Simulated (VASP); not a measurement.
**A VASP 6.6.1 single-point calculation on H4C**

INCAR

```
SIGMA = 0.02
NBANDS = 12
ISMEAR = -1
ENCUT = 520
ISIF = 2
PREC = Accurate
GGA = PE
NSW = 0
LREAL = Auto
NELM = 120
LASPH = .TRUE.
IBRION = -1
EDIFF = 1E-7
LCHARG = .FALSE.
LWAVE = .FALSE.
```

KPOINTS

```
KPOINTS created by Atomic Simulation Environment
0
Gamma
8 8 8
0 0 0
```

POSCAR

```
H  C
 1.0000000000000000
    -2.3304054661000002    2.2526877391000002    2.2526877391000002
     2.3304054661000002   -2.2526877391000002    2.2526877391000002
     2.3304054661000002    2.2526877391000002   -2.2526877391000002
 H   C
   4   1
Cartesian
  1.7018063760994666  1.6239127951939147 -1.6239127951939147
 -1.7018063760994666  1.6239127951939147  1.6239127951939147
  1.7018063760994664 -1.6239127951939145  1.6239127951939145
  0.6285990900005339  0.6287749439060856  0.6287749439060857
 -0.0000000000000000 -0.0000000000000000  0.0000000000000000
```

The recommended PBE PAW datasets give the neutral cell 8 valence electrons.

Command

```
mpirun -np 1 vasp_std
```

OSZICAR

```
N       E                     dE             d eps       ncg     rms          rms(c)
DAV:   1     0.121485120377E+01    0.12149E+01   -0.33625E+03  1416   0.546E+02
DAV:   2    -0.256774142713E+02   -0.26892E+02   -0.26092E+02  1712   0.998E+01
DAV:   3    -0.272060788071E+02   -0.15287E+01   -0.15257E+01  1780   0.226E+01
DAV:   4    -0.272185747549E+02   -0.12496E-01   -0.12495E-01  1652   0.244E+00
DAV:   5    -0.272186705452E+02   -0.95790E-04   -0.95789E-04  1868   0.199E-01    0.878E+00
DAV:   6    -0.244243080596E+02    0.27944E+01   -0.74396E+00  1568   0.114E+01    0.431E+00
DAV:   7    -0.240963656589E+02    0.32794E+00   -0.84327E-01  1700   0.447E+00    0.228E+00
DAV:   8    -0.240362779167E+02    0.60088E-01   -0.99996E-02  1596   0.183E+00    0.239E-01
DAV:   9    -0.240374162088E+02   -0.11383E-02   -0.27035E-03  1692   0.296E-01    0.138E-01
DAV:  10    -0.240387239039E+02   -0.13077E-02   -0.10551E-03  1460   0.224E-01    0.298E-02
DAV:  11    -0.240387484812E+02   -0.24577E-04   -0.72624E-05  1740   0.507E-02    0.735E-03
DAV:  12    -0.240387535863E+02   -0.51051E-05   -0.72358E-06  1548   0.178E-02    0.393E-03
DAV:  13    -0.240387533082E+02    0.27807E-06   -0.82030E-07  1808   0.404E-03    0.562E-04
DAV:  14    -0.240387532388E+02    0.69435E-07   -0.30537E-08  1288   0.129E-03
   1 F= -.24038753E+02 E0= -.24038753E+02  d E =-.314739E-11
```

Standard output (part)

```
POSCAR found type information on POSCAR H C
 POSCAR found :  2 types and       5 ions
|     You have a (more or less) 'small supercell' and for smaller cells       |
|     it is recommended to use the reciprocal-space projection scheme!        |
|     The real-space optimization is not efficient for small cells and it     |
|     is also less accurate ...                                               |
|     Therefore, set LREAL=.FALSE. in the INCAR file.                         |
 LDA part: xc-table for (Slater+PW92), standard interpolation
 POSCAR, INCAR and KPOINTS ok, starting setup
 WAVECAR not read
 entering main loop
```

From OUTCAR

```
k-points           NKPTS =     59   k-points in BZ     NKDIM =     59   number of bands    NBANDS=     12

   NELECT =       8.0000    total number of electrons

   dimension x,y,z NGX =    30 NGY =   30 NGZ =   30
   dimension x,y,z NGXF=    60 NGYF=   60 NGZF=   60

  energy-cutoff  :      520.00
  volume of cell :       47.30
      direct lattice vectors                 reciprocal lattice vectors
    -2.330405466  2.252687739  2.252687739     0.000000000  0.221957083  0.221957083
     2.330405466 -2.252687739  2.252687739     0.214554938  0.000000000  0.221957083
     2.330405466  2.252687739 -2.252687739     0.214554938  0.221957083  0.000000000

 k-points in reciprocal lattice and weights: KPOINTS created by Atomic Simulation Env
   0.00000000  0.00000000  0.00000000       0.002
   0.12500000  0.00000000  0.00000000       0.008
   0.25000000  0.00000000  0.00000000       0.008
   0.37500000  0.00000000  0.00000000       0.008
   0.50000000  0.00000000  0.00000000       0.004
  -0.00000000  0.12500000  0.00000000       0.016
   0.12500000  0.12500000  0.00000000       0.031
   0.25000000  0.12500000 -0.00000000       0.031
   ...

 E-fermi :  -5.6525

 k-point     1 :       0.0000    0.0000    0.0000
  band No.  band energies     occupation
      1     -14.7889      2.00000
      2      -6.1305      2.00000
      3      -6.1305      2.00000
      4      -6.1123      2.00000
      5       1.7830      0.00000
      6       6.3807      0.00000
      7       6.3807      0.00000
      8       6.6147      0.00000
      9      11.2377      0.00000
     10      11.7261      0.00000
     11      11.8879      0.00000
     12      12.1746      0.00000

 k-point     2 :       0.1250    0.0000    0.0000
  band No.  band energies     occupation
      1     -14.7269      2.00000
      2      -6.3439      2.00000
      3      -6.1871      2.00000
      4      -6.1378      2.00000
      5       2.1087      0.00000
      6       6.0705      0.00000
      7       6.4459      0.00000
      8       6.7681      0.00000
      9      10.2989      0.00000
     10      10.6776      0.00000
     11      12.6073      0.00000
     12      13.3061      0.00000

 k-point     3 :       0.2500    0.0000    0.0000
  band No.  band energies     occupation
      1     -14.5694      2.00000
      2      -6.8291      2.00000
      3      -6.3613      2.00000
      4      -6.1559      2.00000
      5       2.8548      0.00000
      6       5.4871      0.00000
      7       5.9798      0.00000
      8       7.8425      0.00000
      9       9.9861      0.00000
     10      10.3385      0.00000
     11      14.2698      0.00000
     12      14.4009      0.00000

 k-point     4 :       0.3750    0.0000    0.0000
  band No.  band energies     occupation
      1     -14.3988      2.00000
      2      -7.2884      2.00000
      3      -6.5246      2.00000
      4      -6.1740      2.00000
      5       3.4358      0.00000
      6       5.0349      0.00000
      7       5.7938      0.00000
      8       9.3581      0.00000
      9      10.4286      0.00000
     10      10.4573      0.00000
     11      12.4293      0.00000
     12      14.0083      0.00000

 ...

  Total        0.4916518      0.4935852      0.4935852      0.0000000      0.0000000      0.0000000
  in kB       16.6523185     16.7178032     16.7178032      0.0000000      0.0000000      0.0000000
  external PRESSURE =      16.6959750 kB  Pullay stress =       0.0000000 kB

 POSITION                                       TOTAL-FORCE (eV/Angst)
 -----------------------------------------------------------------------------------
      1.70181      1.62391     -1.62391        -0.121167     -0.122283      0.122283
      2.95900      1.62391      1.62391         0.121167     -0.122283     -0.122283
      1.70181     -1.62391      1.62391        -0.121167      0.122283     -0.122283
      0.62860      0.62877      0.62877         0.121167      0.122283      0.122283
      0.00000      0.00000      0.00000        -0.000000      0.000000     -0.000000
 -----------------------------------------------------------------------------------
    total drift:                               -0.000000     -0.000000     -0.000001

  FREE ENERGIE OF THE ION-ELECTRON SYSTEM (eV)
  ---------------------------------------------------
  free  energy   TOTEN  =       -24.0387532388 eV

  energy  without entropy=      -24.0387532388  energy(sigma->0) =      -24.03875324
```

It converged. Results: gap between bands v and c on the k mesh 7.90 eV; least direct gap on the k mesh 7.90 eV; pressure 1.7 GPa; largest force 0.21 eV/Å. Band v is the last that the valence electrons fill when counted band by band, and c is the next.

On sound settings PBE gives a gap of 7.90 eV on its mesh and a pressure of 1.6 GPa for the intended cell.

The run took about 37 s on one core of a shared host (Intel Xeon Platinum 8488C) and held 0.17 GiB at most.
